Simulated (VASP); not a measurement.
# LaZn (Pm-3m) in VASP: a series of runs

The runs below take LaZn through electric field gradients, with PBEsol, LDA.

Everything below comes from runs of VASP 6.6.1. Logs are shortened: lines on timing, memory, paths and dates and some standing lists are left out, and cuts for length are marked.

## Step 1: Starting point

Symmetry: Pm-3m, No. 221, cubic system. Conventional cell: a = 3.750 Å, b = 3.750 Å, c = 3.750 Å, α = 90.00°, β = 90.00°, γ = 90.00°. La (site symmetry m-3m) has 8 Zn at 3.25 Å as nearest neighbours. Zn (site symmetry m-3m) has 8 La at 3.25 Å as nearest neighbours.

## Step 2: Electric field gradients, PBEsol

Contents of INCAR:

```
SYSTEM = LaZn
PREC = Accurate ; ENCUT = 520
EDIFF = 1E-8 ; ISMEAR = -1
SIGMA = 0.05 ; LREAL = .False.
LASPH = .True. ; NELM = 100
ALGO = Normal ; ISIF = 2
LWAVE = .False. ; LCHARG = .False.
GGA = PS ; LEFG = .True.
NBANDS = 18
```

Contents of KPOINTS:

```
Automatic mesh
0
Gamma
  11 11 11
  0 0 0
```

Contents of POSCAR:

```
LaZn
1.0
    3.7500000000      0.0000000000      0.0000000000
    0.0000000000      3.7500000000      0.0000000000
    0.0000000000      0.0000000000      3.7500000000
La Zn
1 1
Direct
    0.5000000000      0.5000000000      0.5000000000
    0.0000000000      0.0000000000      0.0000000000
```

Potentials or basis: VASP PAW PBE potentials, release 64 (La, Zn).

Command:

```sh
$ cat potpaw_PBE.64/La/POTCAR potpaw_PBE.64/Zn/POTCAR > POTCAR
$ mpirun -np 1 vasp_std > vasp.out
```

OUTCAR:

```text
SYSTEM = LaZn
   PREC = Accurate
   ENCUT = 520
   EDIFF = 1E-8
   ISMEAR = -1
   LREAL = .False.
   LASPH = .True.
   NELM = 100
   ISIF = 2
   GGA = PS

 ion  position               nearest neighbor table
   1  0.500  0.500  0.500-   2 3.25   2 3.25   2 3.25   2 3.25   2 3.25   2 3.25   2 3.25   2 3.25

   2  0.000  0.000  0.000-   1 3.25   1 3.25   1 3.25   1 3.25   1 3.25   1 3.25   1 3.25   1 3.25

  LATTYP: Found a simple cubic cell.
 ALAT       =     3.7500000000

  Lattice vectors:

 A1 = (   3.7500000000,   0.0000000000,   0.0000000000)
 A2 = (   0.0000000000,   3.7500000000,   0.0000000000)
 A3 = (   0.0000000000,   0.0000000000,   3.7500000000)

Analysis of symmetry for initial positions (statically):
=====================================================================
 Subroutine PRICEL returns:
 Original cell was already a primitive cell.

 Routine SETGRP: Setting up the symmetry group for a
 simple cubic supercell.

 Subroutine GETGRP returns: Found 48 space group operations
 (whereof 48 operations were pure point group operations)
 out of a pool of 48 trial point group operations.

The static configuration has the point symmetry O_h .

Analysis of symmetry for dynamics (positions and initial velocities):
=====================================================================
 Subroutine PRICEL returns:
 Original cell was already a primitive cell.

 Routine SETGRP: Setting up the symmetry group for a
 simple cubic supercell.

 Subroutine GETGRP returns: Found 48 space group operations
 (whereof 48 operations were pure point group operations)
 out of a pool of 48 trial point group operations.

The dynamic configuration has the point symmetry O_h .

 Subroutine INISYM returns: Found 48 space group operations
 (whereof 48 operations are pure point group operations),
 and found     1 'primitive' translations

----------------------------------------------------------------------------------------

                                     Primitive cell

  volume of cell :      52.7344

  direct lattice vectors                    reciprocal lattice vectors
     3.750000000  0.000000000  0.000000000     0.266666667  0.000000000  0.000000000
     0.000000000  3.750000000  0.000000000     0.000000000  0.266666667  0.000000000
     0.000000000  0.000000000  3.750000000     0.000000000  0.000000000  0.266666667

  length of vectors
     3.750000000  3.750000000  3.750000000     0.266666667  0.266666667  0.266666667

  position of ions in fractional coordinates (direct lattice)
     0.500000000  0.500000000  0.500000000
     0.000000000  0.000000000  0.000000000

  ion indices of the primitive-cell ions
   primitive index   ion index
                 1           1
                 2           2

----------------------------------------------------------------------------------------

 KPOINTS: Automatic mesh

Automatic generation of k-mesh.
 Grid dimensions read from file:
 generate k-points for:   11   11   11

 Generating k-lattice:

  Cartesian coordinates                     Fractional coordinates (reciprocal lattice)
     0.024242424  0.000000000  0.000000000     0.090909091  0.000000000  0.000000000
     0.000000000  0.024242424  0.000000000     0.000000000  0.090909091  0.000000000
     0.000000000  0.000000000  0.024242424     0.000000000  0.000000000  0.090909091

  Length of vectors
     0.024242424  0.024242424  0.024242424

  Shift w.r.t. Gamma in fractional coordinates (k-lattice)
     0.000000000  0.000000000  0.000000000

 Subroutine IBZKPT returns following result:
 ===========================================

 Found     56 irreducible k-points:

 Following reciprocal coordinates:
            Coordinates               Weight
  0.000000  0.000000  0.000000      1.000000
  0.090909  0.000000  0.000000      6.000000
  0.181818  0.000000  0.000000      6.000000
  0.272727  0.000000  0.000000      6.000000
  0.363636  0.000000  0.000000      6.000000
  0.454545  0.000000  0.000000      6.000000
[... 16 lines left out ...]
  0.181818  0.090909  0.090909     24.000000
  0.272727  0.090909  0.090909     24.000000
 [... further k-points ...]
   k-points           NKPTS =     56   k-points in BZ     NKDIM =     56   number of bands    NBANDS=     18
   number of dos      NEDOS =    301   number of ions     NIONS =      2
   total plane-waves  NPLWV =  21952
   dimension x,y,z NGX =    28 NGY =   28 NGZ =   28
   dimension x,y,z NGXF=    56 NGYF=   56 NGZF=   56
   ions per type =               1   1
   NGX,Y,Z   is equivalent  to a cutoff of  12.41, 12.41, 12.41 a.u.
   NGXF,Y,Z  is equivalent  to a cutoff of  24.83, 24.83, 24.83 a.u.
 SYSTEM =  LaZn
   PREC   = accura    normal or accurate (medium, high low for compatibility)
   ISTART =      0    job   : 0-new  1-cont  2-samecut
   ICHARG =      2    charge: 1-file 2-atom 10-const
   ISPIN  =      1    spin polarized calculation?
   LNONCOLLINEAR =      F non collinear calculations
   LSORBIT =      F    spin-orbit coupling
   LASPH  =      T    aspherical Exc in radial PAW
   ENCUT  =  520.0 eV  38.22 Ry    6.18 a.u.   6.97  6.97  6.97*2*pi/ulx,y,z
   NELM   =    100;   NELMIN=  2; NELMDL= -5     # of ELM steps
   EDIFF  = 0.1E-07   stopping-criterion for ELM
   LREAL  =      F    real-space projection
   EDIFFG = 0.1E-06   stopping-criterion for IOM
   NSW    =      0    number of steps for IOM
   IBRION =     -1    ionic relax: 0-MD 1-quasi-New 2-CG
   NFREE  =      0    steps in history (QN), initial steepest desc. (CG)
   ISIF   =      2    stress and relaxation
   ISYM   =      2    0-nonsym 1-usesym 2-fastsym
   POTIM  = 0.5000    time-step for ionic-motion
   TEBEG  =    0.0;   TEEND  =   0.0 temperature during run
   PSTRESS=    0.0 pullay stress
   NELECT =      23.0000    total number of electrons
   NUPDOWN=      -1.0000    fix difference up-down
   EMIN   =  10.00;   EMAX   =-10.00  energy-range for DOS
   EFERMI =   0.00;   METHOD = LEGACY
   ISMEAR =    -1;   SIGMA  =   0.05  broadening in eV -4-tet -1-fermi 0-gaus
   EFERMI_NEDOS =   21; number of points for ismear=-14 and -15
   IALGO  =     38    algorithm
   IMIX   =      4    mixing-type and parameters
     AMIX     =   0.40;   BMIX     =  1.00
     AMIX_MAG =   1.60;   BMIX_MAG =  1.00
  volume/ion in A,a.u.               =      26.37       177.93
  Fermi-wavevector in a.u.,A,eV,Ry     =   1.241517  2.346128 20.971553  1.541366
  Thomas-Fermi vector in A             =   2.375912
   LORBIT       =      0    0 simple, 1 ext, 2 COOP (PROOUT), +10 PAW based schemes
   GGA     = PS    functional components
   LHFCALC =     F    Hartree Fock is set to
   AEXX    =    0.0000 exact exchange contribution
   IVDW    =     0    specifies the selected vdW correction
   LEPSILON=     F    determine dielectric tensor
   LRPA    =     F    only Hartree local field effects (RPA)
 non-spin polarized calculation
  energy-cutoff  :      520.00
  volume of cell :       52.73
 maximum number of plane-waves:      1434
 NGX is ok and might be reduce to    28
   NGX = 13   NGY = 13   NGZ = 13

 number of electron      23.0000032 magnetization

 Free energy of the ion-electron system (eV)
  ---------------------------------------------------
  ext. energy  EPLUGINS =         0.00000000
  ---------------------------------------------------
  free energy    TOTEN  =        -7.48680516 eV

  energy without entropy =       -7.47127375  energy(sigma->0) =       -7.47903946

 E-fermi :   6.1165     XC(G=0): -10.2591

 val. band max:        6.1120337543   @ k =   0.2727   0.1818   0.1818
 cond. band min:       6.1777861257   @ k =   0.1818   0.1818   0.0000
 fundamental gap:      0.0657523714
 Fermi energy:         6.1165296544

 k-point     1 :       0.0000    0.0000    0.0000
  band No.  band energies     occupation
      1     -26.6751      2.00000
      2     -10.0163      2.00000
      3     -10.0163      2.00000
      4     -10.0163      2.00000
      5      -0.9069      2.00000
      6      -0.9069      2.00000
[... 10 lines left out ...]
     17       8.0623      0.00000
     18       8.0623      0.00000
[... 463 lines left out ...]
 k-point    24 :       0.2727    0.0909    0.0909
  band No.  band energies     occupation
      1     -26.6255      2.00000
      2     -10.4988      2.00000
      3     -10.0399      2.00000
      4     -10.0300      2.00000
      5      -0.8624      2.00000
      6      -0.7971      2.00000
[... 10 lines left out ...]
     17       8.1024      0.00000
     18       8.1263      0.00000

 [... further k-points ...]

------------------------ aborting loop because EDIFF is reached ----------------------------------------

  FORCE on cell =-STRESS in cart. coord.  units (eV):
  Direction    XX          YY          ZZ          XY          YZ          ZX
  --------------------------------------------------------------------------------------
  -------------------------------------------------------------------------------------
  Total       -0.7668923     -0.7668923     -0.7668923      0.0000000     -0.0000000      0.0000000
  in kB      -23.2997455    -23.2997455    -23.2997455      0.0000000     -0.0000000      0.0000000
  external PRESSURE =     -23.2997455 kB  Pullay stress =       0.0000000 kB

 VOLUME and BASIS-vectors are now :
 -----------------------------------------------------------------------------
  energy-cutoff  :      520.00
  volume of cell :       52.73
      direct lattice vectors                 reciprocal lattice vectors
     3.750000000  0.000000000  0.000000000     0.266666667  0.000000000  0.000000000
     0.000000000  3.750000000  0.000000000     0.000000000  0.266666667  0.000000000
     0.000000000  0.000000000  3.750000000     0.000000000  0.000000000  0.266666667

 POSITION                                       TOTAL-FORCE (eV/Angst)
 -----------------------------------------------------------------------------------
      1.87500      1.87500      1.87500         0.000000      0.000000      0.000000
      0.00000      0.00000      0.00000         0.000000      0.000000      0.000000
 -----------------------------------------------------------------------------------
    total drift:                               -0.000000      0.000000      0.000000

  FREE ENERGIE OF THE ION-ELECTRON SYSTEM (eV)
  ---------------------------------------------------
  free  energy   TOTEN  =        -7.4868051649 eV

  energy  without entropy=       -7.4712737451  energy(sigma->0) =       -7.47903946

 Electric field gradients (V/A^2)
---------------------------------------------------------------------
 ion       V_xx      V_yy      V_zz      V_xy      V_xz      V_yz
---------------------------------------------------------------------
   1       0.000    -0.000    -0.000    -0.000    -0.000     0.000
   2       0.000     0.000     0.000    -0.000    -0.000     0.000
---------------------------------------------------------------------

 Electric field gradients after diagonalization (V/A^2)
 (convention: |V_zz| > |V_xx| > |V_yy|)
----------------------------------------------------------------------
 ion       V_xx      V_yy      V_zz     asymmetry (V_yy - V_xx)/ V_zz
----------------------------------------------------------------------
   1       0.000    -0.000    -0.000       0.118
   2       0.000     0.000     0.000      -0.301
----------------------------------------------------------------------

           NMR quadrupolar parameters

 Cq : quadrupolar parameter    Cq=e*Q*V_zz/h
 eta: asymmetry parameters     (V_yy - V_xx)/ V_zz
 Q  : nuclear electric quadrupole moment in mb (millibarn)
----------------------------------------------------------------------
 ion       Cq(MHz)       eta       Q (mb)
----------------------------------------------------------------------
   1      -0.000       0.118       1.000
   2       0.000      -0.301       1.000
----------------------------------------------------------------------
```

It took 28 s on 1 thread of Intel Xeon 6975P-C (Granite Rapids), shared host; peak memory 0.21 GiB.

What came out:

```
Free energy            : -7.4868 eV
Pressure               : -2.3 GPa
Band gap on the k mesh : none (metal or under the smearing width)
```

Electric field gradients, principal values (V/Å²):
```tsv
atom	Vxx	Vyy	Vzz
1 La	0.000	0.000	0.000
2 Zn	0.000	0.000	0.000
```

Caveat: the PAW data sets were made with another functional, which shifts forces and pressure a little.

## Step 3: Electric field gradients, LDA

Contents of INCAR:

```
  ALGO = Normal
  EDIFF = 1E-8
  ENCUT = 520
  GGA = CA
  ISIF = 2
  ISMEAR = -1
  LASPH = T
  LCHARG = F
  LEFG = T
  LREAL = F
  LWAVE = F
  NBANDS = 18
  NELM = 100
  PREC = Accurate
  SIGMA = 0.05
```

Contents of KPOINTS:

```
k-points
0
Gamma
  11 11 11
```

POSCAR is that of step 2.

Potentials or basis: VASP PAW LDA potentials, release 64 (La, Zn).

Command:

```sh
$ cat potpaw_LDA.64/La/POTCAR potpaw_LDA.64/Zn/POTCAR > POTCAR
$ mpirun -np 1 vasp_std > vasp.out
```

OUTCAR:

```text
EDIFF = 1E-8
   ENCUT = 520
   GGA = CA
   ISIF = 2
   ISMEAR = -1
   LASPH = T
   LREAL = F
   NELM = 100
   PREC = Accurate

 ion  position               nearest neighbor table
   1  0.500  0.500  0.500-   2 3.25   2 3.25   2 3.25   2 3.25   2 3.25   2 3.25   2 3.25   2 3.25

   2  0.000  0.000  0.000-   1 3.25   1 3.25   1 3.25   1 3.25   1 3.25   1 3.25   1 3.25   1 3.25

  LATTYP: Found a simple cubic cell.
 ALAT       =     3.7500000000

  Lattice vectors:

 A1 = (   3.7500000000,   0.0000000000,   0.0000000000)
 A2 = (   0.0000000000,   3.7500000000,   0.0000000000)
 A3 = (   0.0000000000,   0.0000000000,   3.7500000000)

Analysis of symmetry for initial positions (statically):
=====================================================================
 Subroutine PRICEL returns:
 Original cell was already a primitive cell.

 Routine SETGRP: Setting up the symmetry group for a
 simple cubic supercell.

 Subroutine GETGRP returns: Found 48 space group operations
 (whereof 48 operations were pure point group operations)
 out of a pool of 48 trial point group operations.

The static configuration has the point symmetry O_h .

Analysis of symmetry for dynamics (positions and initial velocities):
=====================================================================
 Subroutine PRICEL returns:
 Original cell was already a primitive cell.

 Routine SETGRP: Setting up the symmetry group for a
 simple cubic supercell.

 Subroutine GETGRP returns: Found 48 space group operations
 (whereof 48 operations were pure point group operations)
 out of a pool of 48 trial point group operations.

The dynamic configuration has the point symmetry O_h .

[... 158 lines left out ...]
      3     -10.0476      2.00000
      4     -10.0476      2.00000
      5      -1.0940      2.00000
      6      -1.0940      2.00000
[... 481 lines left out ...]
      5      -1.0512      2.00000
      6      -0.9879      2.00000
[... 10 lines left out ...]
     17       7.8107      0.00000
     18       7.8237      0.00000

 [... further k-points ...]

------------------------ aborting loop because EDIFF is reached ----------------------------------------

  FORCE on cell =-STRESS in cart. coord.  units (eV):
  Direction    XX          YY          ZZ          XY          YZ          ZX
  --------------------------------------------------------------------------------------
  -------------------------------------------------------------------------------------
  Total       -1.3632849     -1.3632849     -1.3632849      0.0000000     -0.0000000      0.0000000
  in kB      -41.4193622    -41.4193622    -41.4193622      0.0000000     -0.0000000      0.0000000
  external PRESSURE =     -41.4193622 kB  Pullay stress =       0.0000000 kB

 VOLUME and BASIS-vectors are now :
 -----------------------------------------------------------------------------
  energy-cutoff  :      520.00
  volume of cell :       52.73
      direct lattice vectors                 reciprocal lattice vectors
     3.750000000  0.000000000  0.000000000     0.266666667  0.000000000  0.000000000
     0.000000000  3.750000000  0.000000000     0.000000000  0.266666667  0.000000000
     0.000000000  0.000000000  3.750000000     0.000000000  0.000000000  0.266666667

 POSITION                                       TOTAL-FORCE (eV/Angst)
 -----------------------------------------------------------------------------------
      1.87500      1.87500      1.87500         0.000000      0.000000      0.000000
      0.00000      0.00000      0.00000         0.000000      0.000000      0.000000
 -----------------------------------------------------------------------------------
    total drift:                               -0.000000      0.000000      0.000000

  FREE ENERGIE OF THE ION-ELECTRON SYSTEM (eV)
  ---------------------------------------------------
  free  energy   TOTEN  =        -7.9488046907 eV

  energy  without entropy=       -7.9329021700  energy(sigma->0) =       -7.94085343

 Electric field gradients (V/A^2)
---------------------------------------------------------------------
 ion       V_xx      V_yy      V_zz      V_xy      V_xz      V_yz
---------------------------------------------------------------------
   1       0.000     0.000    -0.000     0.000    -0.000    -0.000
   2      -0.000     0.000    -0.000    -0.000    -0.000     0.000
---------------------------------------------------------------------

 Electric field gradients after diagonalization (V/A^2)
 (convention: |V_zz| > |V_xx| > |V_yy|)
----------------------------------------------------------------------
 ion       V_xx      V_yy      V_zz     asymmetry (V_yy - V_xx)/ V_zz
----------------------------------------------------------------------
   1       0.000     0.000    -0.000       0.054
   2      -0.000     0.000    -0.000      -0.267
----------------------------------------------------------------------

           NMR quadrupolar parameters

 Cq : quadrupolar parameter    Cq=e*Q*V_zz/h
 eta: asymmetry parameters     (V_yy - V_xx)/ V_zz
 Q  : nuclear electric quadrupole moment in mb (millibarn)
----------------------------------------------------------------------
 ion       Cq(MHz)       eta       Q (mb)
----------------------------------------------------------------------
   1      -0.000       0.054       1.000
   2      -0.000      -0.267       1.000
----------------------------------------------------------------------
```

OSZICAR:

```text
N       E                     dE             d eps       ncg     rms          rms(c)
DAV:   1     0.166042340217E+03    0.16604E+03   -0.96666E+03  2072   0.195E+03
DAV:   2     0.130824614485E+02   -0.15296E+03   -0.14777E+03  2480   0.278E+02
DAV:   3    -0.656152824234E+01   -0.19644E+02   -0.18887E+02  2602   0.116E+02
DAV:   4    -0.817736746009E+01   -0.16158E+01   -0.15272E+01  3846   0.244E+01
DAV:   5    -0.823202025691E+01   -0.54653E-01   -0.54592E-01  2828   0.411E+00    0.340E+00
DAV:   6    -0.797470034676E+01    0.25732E+00   -0.23122E+00  3044   0.191E+01    0.219E+00
DAV:   7    -0.795681719603E+01    0.17883E-01   -0.20885E-01  2720   0.547E+00    0.102E+00
DAV:   8    -0.794932974187E+01    0.74875E-02   -0.16834E-02  3472   0.113E+00    0.173E-01
DAV:   9    -0.794881795539E+01    0.51179E-03   -0.12487E-03  3160   0.357E-01    0.341E-02
DAV:  10    -0.794880545825E+01    0.12497E-04   -0.16725E-04  3560   0.105E-01    0.912E-03
DAV:  11    -0.794880447626E+01    0.98198E-06   -0.13357E-05  2768   0.396E-02    0.391E-03
DAV:  12    -0.794880470726E+01   -0.23100E-06   -0.20114E-06  3224   0.140E-02    0.143E-03
DAV:  13    -0.794880468797E+01    0.19293E-07   -0.37088E-07  2776   0.629E-03    0.360E-04
DAV:  14    -0.794880469071E+01   -0.27449E-08   -0.33327E-08  2976   0.163E-03
   1 F= -.79488047E+01 E0= -.79408534E+01  d E =-.159025E-01
```

stdout:

```text
POSCAR found type information on POSCAR LaZn
 POSCAR found :  2 types and       2 ions
 scaLAPACK will be used
 LDA part: xc-table for (Slater(with rela. corr.)+CA(PZ))
 , standard interpolation
 POSCAR, INCAR and KPOINTS ok, starting setup
 FFT: planning ... GRIDC
 FFT: planning ... GRID_SOFT
 FFT: planning ... GRID
 WAVECAR not read
 entering main loop
ion   1

ion   2
```

Run time: 24 s. Hardware: 1 thread of Intel Xeon 6975P-C (Granite Rapids), shared host; peak memory 0.2 GiB.

What came out:

```
Free energy            : -7.9488 eV
Pressure               : -4.1 GPa
Band gap on the k mesh : none (metal or under the smearing width)
```

Levels at points of the mesh, in eV from the Fermi level:
```
           k point  band 10  band 11  band 12  band 13  band 14  band 15
(0.00, 0.00, 0.00)    -6.07    -0.41    -0.41     1.57     1.57     1.57
```

Electric field gradients, principal values (V/Å²):
```csv
atom,Vxx,Vyy,Vzz
1 La,0.000,0.000,0.000
2 Zn,0.000,0.000,0.000
```

Spin-orbit coupling is left out, which matters for the levels of La.
